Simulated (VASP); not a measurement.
LaTl3, 4 atoms in the cell. It takes space group Pm-3m (No. 221, cubic). The conventional cell has a = 4.799 Å, b = 4.799 Å, c = 4.799 Å, α = 90.00°, β = 90.00°, γ = 90.00°. Around La (site symmetry m-3m) lie 12 Tl at 3.39 Å. Tl (site symmetry 4/mmm) has 4 La at 3.39 Å and 8 Tl at 3.39 Å as nearest neighbours. 

| Item | Value |
| --- | --- |
| Program | VASP 6.6.1 |
| Task | electric field gradients |
| Functional | PBE |
| Potentials or basis | VASP PAW PBE potentials, release 64 (La, Tl_d) |
| Cutoff | 520 eV |
| k mesh | 9 × 9 × 9 |
| Occupations | fermi-dirac, width 0.08 eV |
| Spin | no spin polarisation |
| Dipole correction | no |
| Further INCAR settings | ALGO = Fast; EDIFF = 1e-08; NBANDS = 33 |

Potentials or basis: VASP PAW PBE potentials, release 64 (La, Tl_d).

The run is started by

```console
$ cat potpaw_PBE.64/La/POTCAR potpaw_PBE.64/Tl_d/POTCAR > POTCAR
$ mpirun -np 1 vasp_std > vasp.out
```

Hardware: 1 thread of Intel(R) Xeon(R) Platinum 8259CL CPU @ 2.50GHz (Skylake/Cascade Lake), on a shared host.

**Question.** Estimate the wall time of this run.

**Answer.** Wall time 12 min on 1 thread of Intel(R) Xeon(R) Platinum 8259CL CPU @ 2.50GHz (Skylake/Cascade Lake), on a shared host, peak memory 0.3 GiB. Counts: scf iterations 93, k points 35.
